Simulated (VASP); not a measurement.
**A VASP study of TaAs (PBE): structure first, properties next**

What structure and properties does PBE give TaAs, and how near are they to the measured ones? The steps: relaxing cell and atoms (PBE), second relaxation, single point with fields (PBE), band structure (PBE), total and projected DOS (PBE), zone-centre phonons (PBE) and field gradients at the nuclei (PBE). The start is a computed cell from the Materials Project.

Program: VASP 6.6.1. Level of theory: PBE; plane waves and PAW (Ta_pv, As). Results are calculated unless marked as measured.

Experimental background.

For TaAs, tetragonal I4_1md (powder from transport-grown crystals, 80 K), “Comparative 181Ta-NQR Study of Weyl Monopnictides TaAs and TaP: Relevance of Weyl Fermion Excitations” (2023, arxiv:2307.16009) gives, by synchrotron powder XRD: lattice constant a 3.43349 Å; lattice constant c 11.633 Å.

For TaAs, non-centrosymmetric body-centred tetragonal (NbAs type) (single crystal, data from earlier work), “Comparative Raman study of Weyl semimetals TaAs, NbAs, TaP and NbP” (2016, arxiv:1603.05741) quotes earlier work: Raman mode (E(1)) 125.6 cm⁻¹ [value from the authors' earlier paper [17]]; Raman mode (E(2)) 232.6 cm⁻¹ [value from the authors' earlier paper [17]]; Raman mode (A1) 251.9 cm⁻¹ [value from the authors' earlier paper [17]]; Raman mode (E(3)) 260.9 cm⁻¹ [value from the authors' earlier paper [17]].

## 1. Starting point

Before any relaxation, the start is as follows. Symmetry: I4_1md, No. 109, tetragonal system. The conventional cell has a = 3.444 Å, b = 3.444 Å, c = 11.736 Å, α = 90.00°, β = 90.00°, γ = 90.00°. Ta has 6 As at 2.61 to 2.62 Å nearest. As has 6 Ta at 2.61 to 2.62 Å nearest. Farther neighbours are not listed.

Structure file:

```
Ta As
1.0
     0.00000   -3.44363    0.00000
    -3.44363    0.00000    0.00000
     1.72181   -1.72181   -5.86794
Ta As
2 2
Direct
  0.49997 0.00003 0.00007
  0.74997 0.25003 0.50007
  0.08263 0.41737 0.83474
  0.33263 0.66737 0.33474
```

## 2. Relaxing cell and atoms (PBE)

The start need not lie at this functional's minimum. ISIF = 3 frees volume, shape and positions, and EDIFFG sets the threshold on forces and stress at which the search stops. PBE, the usual starting point, adds the gradient of the density.

INCAR

```
SYSTEM = TaAs
PREC = Accurate
ENCUT = 400
EDIFF = 1E-06
NELM = 100
ISMEAR = 0
SIGMA = 0.05
LREAL = .FALSE.
ALGO = Normal
GGA = PE
NBANDS = 22
LASPH = .TRUE.
LORBIT = 11
LWAVE = .FALSE.
LCHARG = .FALSE.
KPAR = 4
IBRION = 2
NSW = 60
ISIF = 3
EDIFFG = -0.01
```

POSCAR

```
TaAs
1.0
    0.0000000000     -3.4436267244      0.0000000000
   -3.4436267244      0.0000000000      0.0000000000
    1.7218133622     -1.7218133622     -5.8679415361
Ta As
2 2
Direct
    0.4999673000      0.0000327000      0.0000654000
    0.7499673000      0.2500327000      0.5000654000
    0.0826321200      0.4173678800      0.8347357600
    0.3326321200      0.6673678800      0.3347357600
```

KPOINTS

```
Automatic mesh
0
Gamma
7 7 7
0 0 0
```

The projector-augmented-wave data sets are Ta_pv and As (PBE family, release 64).

Command:

```console
mpirun -np 4 vasp_std
```

What it wrote:

```text
[banner, memory and clock lines left out]
running    4 mpi-ranks, on    1 nodes
 distrk:  each k-point on    1 cores,    4 groups
 distr:  one band on    1 cores,    1 groups

 POSCAR found type information on POSCAR TaAs
 POSCAR found :  2 types and       4 ions
 LDA part: xc-table for (Slater+PW92), standard interpolation
 POSCAR, INCAR and KPOINTS ok, starting setup
 FFT: planning ... GRIDC
 FFT: planning ... GRID_SOFT
 FFT: planning ... GRID
 WAVECAR not read
 entering main loop
       N       E                     dE             d eps       ncg     rms          rms(c)
DAV:   1     0.211560047781E+03    0.21156E+03   -0.14501E+04  1768   0.115E+03
DAV:   2    -0.277578261678E+02   -0.23932E+03   -0.22948E+03  2042   0.330E+02
DAV:   3    -0.367264866841E+02   -0.89687E+01   -0.87282E+01  2238   0.589E+01
DAV:   4    -0.368831800290E+02   -0.15669E+00   -0.15607E+00  2150   0.739E+00
DAV:   5    -0.368868827684E+02   -0.37027E-02   -0.36999E-02  2262   0.861E-01    0.212E+01
DAV:   6    -0.351926435298E+02    0.16942E+01   -0.52722E+00  2162   0.139E+01    0.900E+00
DAV:   7    -0.351045284643E+02    0.88115E-01   -0.48360E-01  2494   0.445E+00    0.264E+00
DAV:   8    -0.350892987898E+02    0.15230E-01   -0.47197E-02  2192   0.101E+00    0.260E-01
DAV:   9    -0.350890998845E+02    0.19891E-03   -0.41769E-03  2254   0.347E-01    0.113E-01
DAV:  10    -0.350890904932E+02    0.93914E-05   -0.45681E-04  2178   0.172E-01    0.174E-02
DAV:  11    -0.350890883354E+02    0.21578E-05   -0.28835E-05  2408   0.307E-02    0.125E-02
DAV:  12    -0.350890840244E+02    0.43110E-05   -0.10071E-05  2204   0.220E-02    0.158E-03
DAV:  13    -0.350890840600E+02   -0.35600E-07   -0.37164E-07  1264   0.421E-03
   1 F= -.35089084E+02 E0= -.35088513E+02  d E =-.350891E+02
 curvature:   0.00 expect dE= 0.000E+00 dE for cont linesearch  0.000E+00
 trial: gam= 0.00000 g(F)=  0.150E-03 g(S)=  0.486E-01 ort = 0.000E+00 (trialstep = 0.100E+01)
 search vector abs. value=  0.488E-01
 bond charge predicted
       N       E                     dE             d eps       ncg     rms          rms(c)
DAV:   1    -0.353152499051E+02   -0.22617E+00   -0.80313E+00  1808   0.265E+01    0.403E+00
DAV:   2    -0.351111379495E+02    0.20411E+00   -0.44097E-01  1808   0.518E+00    0.149E+00
DAV:   3    -0.350721113273E+02    0.39027E-01   -0.10232E-01  2138   0.235E+00    0.354E-01
DAV:   4    -0.350695658744E+02    0.25455E-02   -0.96609E-03  2258   0.544E-01    0.158E-01
DAV:   5    -0.350695439915E+02    0.21883E-04   -0.26493E-03  2248   0.375E-01    0.142E-01
DAV:   6    -0.350694545485E+02    0.89443E-04   -0.55151E-04  2272   0.138E-01    0.110E-02
DAV:   7    -0.350694568482E+02   -0.22996E-05   -0.16912E-05  2158   0.252E-02    0.836E-03
DAV:   8    -0.350694575879E+02   -0.73973E-06   -0.34990E-07  1384   0.411E-03
   2 F= -.35069458E+02 E0= -.35068885E+02  d E =0.196265E-01
[...]
3 F= -.35097480E+02 E0= -.35096913E+02  d E =-.839601E-02
[...]
4 F= -.35097479E+02 E0= -.35096911E+02  d E =-.839472E-02
[...]
5 F= -.35097777E+02 E0= -.35097260E+02  d E =-.298412E-03
 trial-energy change:   -0.000298  1 .order   -0.000300   -0.000399   -0.000201
 step:   1.7507(harm=  1.7507)  dis= 0.00206  next Energy=   -35.097880 (dE=-0.402E-03)
 bond charge predicted
       N       E                     dE             d eps       ncg     rms          rms(c)
DAV:   1    -0.350983322350E+02   -0.55506E-03   -0.32734E-02  1760   0.127E+00    0.115E-01
DAV:   2    -0.350979905517E+02    0.34168E-03   -0.13029E-03  2156   0.265E-01    0.577E-02
DAV:   3    -0.350978708573E+02    0.11969E-03   -0.24676E-04  2216   0.107E-01    0.173E-02
DAV:   4    -0.350978721080E+02   -0.12507E-05   -0.25523E-05  2204   0.302E-02    0.135E-02
DAV:   5    -0.350978721186E+02   -0.10561E-07   -0.82079E-07  1378   0.616E-03
   6 F= -.35097872E+02 E0= -.35097390E+02  d E =-.393341E-03
 curvature:  -0.87 expect dE=-0.243E-04 dE for cont linesearch -0.164E-06
 trial: gam= 0.07608 g(F)=  0.107E-04 g(S)=  0.172E-04 ort =-0.926E-05 (trialstep = 0.105E+01)
 search vector abs. value=  0.291E-04
 reached required accuracy - stopping structural energy minimisation
```

The job ended after 63 s (4 MPI ranks of AMD EPYC 7R43, shared host; peak memory 0.64 GiB; 4.1 min of CPU time).

The logs omit lines about the potential files and the build; timing stands in the text.

OUTCAR, selected parts (step 2):

```text
ion  position               nearest neighbor table
   1  0.500  0.000  0.000-   4 2.61   4 2.61   3 2.62   3 2.62   3 2.62   3 2.62   2 3.40   2 3.40
                             2 3.40   2 3.40
   2  0.750  0.250  0.500-   3 2.61   3 2.61   4 2.62   4 2.62   4 2.62   4 2.62   1 3.40   1 3.40
                             1 3.40   1 3.40
   3  0.083  0.417  0.835-   2 2.61   2 2.61   1 2.62   1 2.62   1 2.62   1 2.62
   4  0.333  0.667  0.335-   1 2.61   1 2.61   2 2.62   2 2.62   2 2.62   2 2.62

  LATTYP: Found a body centered tetragonal cell.
 ALAT       =     3.4436267244
 C/A-ratio  =     3.4080009279

 Subroutine GETGRP returns: Found  8 space group operations
 (whereof  4 operations were pure point group operations)

The static configuration has the point symmetry C_2v.
 The point group associated with its full space group is C_4v.

 Found     40 irreducible k-points:

   k-points           NKPTS =     40   k-points in BZ     NKDIM =     40   number of bands    NBANDS=     22

   dimension x,y,z NGX =    24 NGY =   24 NGZ =   42
   dimension x,y,z NGXF=    48 NGYF=   48 NGZF=   84

   ENCUT  =  400.0 eV  29.40 Ry    5.42 a.u.   5.62  5.62 10.36*2*pi/ulx,y,z

   NELECT =      32.0000    total number of electrons

 k-points in reciprocal lattice and weights: Automatic mesh
   0.00000000  0.00000000  0.00000000       0.003
   0.14285714  0.00000000 -0.00000000       0.023
   0.28571429  0.00000000 -0.00000000       0.023
   0.42857143  0.00000000 -0.00000000       0.023
   0.14285714  0.14285714  0.00000000       0.012
   0.28571429  0.14285714  0.00000000       0.047
   0.42857143  0.14285714 -0.00000000       0.047
  -0.42857143  0.14285714  0.00000000       0.047
  -0.28571429  0.14285714  0.00000000       0.047
[...]
0.00000000  0.00000000  0.42857143       0.006
  -0.14285714  0.00000000  0.42857143       0.012

 average (electrostatic) potential at core
       1 -36.4910       2 -36.4910       3 -47.9409       4 -47.9409

 E-fermi :   6.8496

 k-point     1 :       0.0000    0.0000    0.0000
  band No.  band energies     occupation
    ...
     12       4.3826      2.00000
     13       4.5472      2.00000
     14       4.9586      2.00000
     15       5.2170      2.00000
     16       5.2170      2.00000
     17       7.7156      0.00000
     18       8.3801      0.00000
     19       9.1610      0.00000
     20       9.8631      0.00000
     21       9.8631      0.00000
    ...

 k-point     2 :       0.1429    0.0000   -0.0000
  band No.  band energies     occupation
    ...
     12       4.1939      2.00000
     13       4.6890      2.00000
     14       4.9272      2.00000
     15       5.1047      2.00000
     16       5.6490      2.00000
     17       7.4322      0.00000
     18       8.0460      0.00000
     19       8.8162      0.00000
     20       9.4190      0.00000
     21       9.8504      0.00000
    ...

 k-point     3 :       0.2857    0.0000   -0.0000
  band No.  band energies     occupation
    ...
     12       3.8050      2.00000
     13       4.7300      2.00000
     14       4.9651      2.00000
     15       5.0868      2.00000
     16       6.3268      2.00000
     17       7.1044      0.00000
     18       8.0394      0.00000
     19       8.2345      0.00000
     20       8.9438      0.00000
     21       9.6857      0.00000
    ...

  Total        0.0119849      0.0119849      0.0337563      0.0000000      0.0000000      0.0000000
  in kB        0.2723041      0.2723041      0.7669616      0.0000000      0.0000000      0.0000000
  external PRESSURE =       0.4371899 kB  Pullay stress =       0.0000000 kB

  energy-cutoff  :      400.00
  volume of cell :       70.52
      direct lattice vectors                 reciprocal lattice vectors
     0.000000000 -3.466324614  0.000000000     0.000000000 -0.288490004  0.085195611
    -3.466324614  0.000000000  0.000000000    -0.288490004  0.000000000 -0.085195611
     1.733162307 -1.733162307 -5.868846938     0.000000000  0.000000000 -0.170391222

 POSITION                                       TOTAL-FORCE (eV/Angst)
 -----------------------------------------------------------------------------------
     -1.73316     -3.46632     -5.86670        -0.000000      0.000000      0.007442
      0.00000     -3.46632     -2.93228        -0.000000      0.000000      0.007442
      0.00000     -1.73316     -4.90147         0.000000     -0.000000     -0.007442
     -1.73316     -1.73316     -1.96704         0.000000     -0.000000     -0.007442
 -----------------------------------------------------------------------------------
    total drift:                                0.000003     -0.000003     -0.000048

  FREE ENERGIE OF THE ION-ELECTRON SYSTEM (eV)
  ---------------------------------------------------
  free  energy   TOTEN  =       -35.0978721186 eV

  energy  without entropy=      -35.0969069368  energy(sigma->0) =      -35.09738953

 reached required accuracy - stopping structural energy minimisation

 total charge
# of ion       s       p       d       tot
------------------------------------------
    1        0.275   6.155   2.376   8.806
    2        0.275   6.155   2.376   8.806
    3        1.188   1.664   0.080   2.932
    4        1.188   1.664   0.080   2.932
--------------------------------------------------
tot          2.926  15.638   4.912  23.477

[... 3 further parts left out ...]
```

This mesh shows a gap, but another run on the same cell finds none, so it misses the points where the bands meet. The run keeps the 8 symmetry operations of its start, so it cannot find a distortion of lower symmetry.

Relaxation path:

```tsv
step	energy less that of the first step (eV)	largest force (eV/Å)	pressure (GPa)	volume (Å³)
1	0.0000	0.0279	2.61	69.59
2	0.0196	0.0160	-4.55	72.48
3	-0.0084	0.0244	-0.06	70.59
4	-0.0084	0.0245	-0.02	70.57
5	-0.0087	0.0159	0.01	70.54
6	-0.0088	0.0074	0.04	70.52
```

```tsv
conventional cell, symmetrised	before	after	change
a (Å)	3.444	3.466	+0.7 %
b (Å)	3.444	3.466	+0.7 %
c (Å)	11.736	11.738	+0.0 %
volume (Å³/atom)	17.40	17.63	+1.3 %
```

The relaxed structure:

```xyz
4
Lattice="0.0000 -3.4663 0.0000 -3.4663 0.0000 0.0000 1.7332 -1.7332 -5.8688" Properties=species:S:1:pos:R:3 pbc="T T T"
Ta    0.0000   -1.7332    0.0021
Ta    0.0000   -3.4663   -2.9323
As    0.0000   -1.7332   -4.9015
As   -1.7332   -1.7332   -1.9670
```

Numbers from this step:

```yaml
electrons: 32
bands: 22
irreducible_k_points: 40
symmetry_operations: 8
free_energy_toten: -35.10 eV
energy_at_zero_smearing: -35.10 eV
fermi_energy: 6.850 eV
pressure: 0.04372 GPa
scf_cycles_over_all_ionic_steps: 43
```

It ends with a largest force of 0.007 eV/Å and a pressure of 0.04 GPa.

## 3. Second relaxation

The basis stayed that of the start cell while the cell moved. A rerun from the cell reached resets it; the error of the finite cutoff stays.

INCAR is that of step 2.

POSCAR

```
TaAs
1.0
    0.0000000000     -3.4663246137      0.0000000000
   -3.4663246137      0.0000000000      0.0000000000
    1.7331623068     -1.7331623068     -5.8688469380
Ta As
2 2
Direct
    0.5001829378      0.9998170622      0.9996341244
    0.7501829378      0.2498170622      0.4996341244
    0.0824164822      0.4175835178      0.8351670356
    0.3324164822      0.6675835178      0.3351670356
```

KPOINTS is that of step 2.

Command:

```console
mpirun -np 4 vasp_std
```

What it wrote:

```text
[... set-up lines as in an earlier step ...]
 entering main loop
       N       E                     dE             d eps       ncg     rms          rms(c)
DAV:   1     0.208411210304E+03    0.20841E+03   -0.14495E+04  1776   0.115E+03
DAV:   2    -0.278273079400E+02   -0.23624E+03   -0.22710E+03  2074   0.328E+02
DAV:   3    -0.367768019018E+02   -0.89495E+01   -0.87232E+01  2258   0.585E+01
DAV:   4    -0.369312994868E+02   -0.15450E+00   -0.15387E+00  2092   0.744E+00
DAV:   5    -0.369351153325E+02   -0.38158E-02   -0.38101E-02  2290   0.886E-01    0.206E+01
DAV:   6    -0.351999023526E+02    0.17352E+01   -0.54852E+00  2156   0.141E+01    0.867E+00
DAV:   7    -0.351136888853E+02    0.86213E-01   -0.47785E-01  2480   0.439E+00    0.263E+00
DAV:   8    -0.350984791520E+02    0.15210E-01   -0.45232E-02  2224   0.984E-01    0.260E-01
DAV:   9    -0.350982926459E+02    0.18651E-03   -0.40128E-03  2278   0.336E-01    0.116E-01
DAV:  10    -0.350982881600E+02    0.44859E-05   -0.46638E-04  2188   0.173E-01    0.177E-02
DAV:  11    -0.350982850401E+02    0.31199E-05   -0.25954E-05  2372   0.304E-02    0.124E-02
DAV:  12    -0.350982808129E+02    0.42272E-05   -0.91374E-06  2224   0.213E-02    0.150E-03
DAV:  13    -0.350982808620E+02   -0.49077E-07   -0.32057E-07  1330   0.392E-03
   1 F= -.35098281E+02 E0= -.35097798E+02  d E =-.350983E+02
 curvature:   0.00 expect dE= 0.000E+00 dE for cont linesearch  0.000E+00
 trial: gam= 0.00000 g(F)=  0.109E-04 g(S)=  0.191E-04 ort = 0.000E+00 (trialstep = 0.100E+01)
 search vector abs. value=  0.300E-04
 reached required accuracy - stopping structural energy minimisation
```

Run time: 21 s. Hardware: 4 MPI ranks; peak memory 0.58 GiB.

From OUTCAR (step 3):

```text
  LATTYP: Found a body centered tetragonal cell.
 ALAT       =     3.4663246137
 C/A-ratio  =     3.3862073476

 Found     40 irreducible k-points:

   ENCUT  =  400.0 eV  29.40 Ry    5.42 a.u.   5.65  5.65 10.37*2*pi/ulx,y,z

   NELECT =      32.0000    total number of electrons

 E-fermi :   6.8496

 k-point     1 :       0.0000    0.0000    0.0000
  band No.  band energies     occupation
    ...
     12       4.3826      2.00000
     13       4.5472      2.00000
     14       4.9587      2.00000
     15       5.2170      2.00000
     16       5.2170      2.00000
     17       7.7156      0.00000
     18       8.3802      0.00000
     19       9.1611      0.00000
     20       9.8631      0.00000
     21       9.8631      0.00000
    ...

 k-point     2 :       0.1429    0.0000   -0.0000
  band No.  band energies     occupation
    ...
     12       4.1939      2.00000
     13       4.6890      2.00000
     14       4.9272      2.00000
     15       5.1047      2.00000
     16       5.6490      2.00000
     17       7.4322      0.00000
     18       8.0460      0.00000
     19       8.8162      0.00000
     20       9.4190      0.00000
     21       9.8505      0.00000
    ...

  Total        0.0122597      0.0122597      0.0358327      0.0000000     -0.0000000      0.0000000
  in kB        0.2785466      0.2785466      0.8141402      0.0000000     -0.0000000      0.0000000
  external PRESSURE =       0.4570778 kB  Pullay stress =       0.0000000 kB

 POSITION                                       TOTAL-FORCE (eV/Angst)
 -----------------------------------------------------------------------------------
     -1.73316     -3.46632     -5.86670         0.000000     -0.000000      0.007529
     -0.00000     -3.46632     -2.93228         0.000000     -0.000000      0.007529
     -0.00000     -1.73316     -4.90147        -0.000000      0.000000     -0.007529
     -1.73316     -1.73316     -1.96704        -0.000000      0.000000     -0.007529
 -----------------------------------------------------------------------------------
    total drift:                                0.000003     -0.000003     -0.000104

  FREE ENERGIE OF THE ION-ELECTRON SYSTEM (eV)
  ---------------------------------------------------
  free  energy   TOTEN  =       -35.0982808620 eV

  energy  without entropy=      -35.0973156318  energy(sigma->0) =      -35.09779825

 total charge
# of ion       s       p       d       tot
------------------------------------------
    1        0.275   6.155   2.376   8.806
    2        0.275   6.155   2.376   8.806
    3        1.188   1.664   0.080   2.932
    4        1.188   1.664   0.080   2.932
--------------------------------------------------
tot          2.926  15.638   4.912  23.476

[... 6 parts as in an earlier step ...]

[... 7 further parts left out ...]
```

CONTCAR:

```
TaAs
   1.00000000000000
     0.0000000000000000   -3.4663246136999999    0.0000000000000000
    -3.4663246136999999    0.0000000000000000    0.0000000000000000
     1.7331623067999999   -1.7331623067999999   -5.8688469379999999
  Ta              As
     2     2
Direct
     0.5001829377999982    0.9998170622000018    0.9996341244000035
     0.7501829377999982    0.2498170622000018    0.4996341244000035
     0.0824164822000029    0.4175835177999971    0.8351670356000014
     0.3324164822000029    0.6675835177999971    0.3351670356000014
```

Little changed from the start: no atom moved by 0.005 Å and no cell edge by 0.1 %.

This step gave:

* pressure: 0.04571 GPa
* SCF cycles over all ionic steps: 13

It ends with a largest force of 0.008 eV/Å and a pressure of 0.05 GPa. The volume moved by under 0.01 %: the run met its threshold at the first step.

(Continued in part 2 of 4.)

[Lines on the potential files, build, host, timing and source positions are cut from VASP's logs without a mark.]

[Logs are printed without paths, hosts, clocks, repeated set-up lines and the standing remarks that a program may print on its own settings, such as how far it seeks lower states.]

[Hosts, paths, dates, database ids (printed as entryN), source tags and the programs' standing remarks are cut or masked in the printed files.]

[A measured line is paired with the nearest computed mode of its activity, which favours agreement.]

[In band tables of VASP the shares of atoms and orbitals are scaled to a sum of 1 inside the atoms' spheres.]
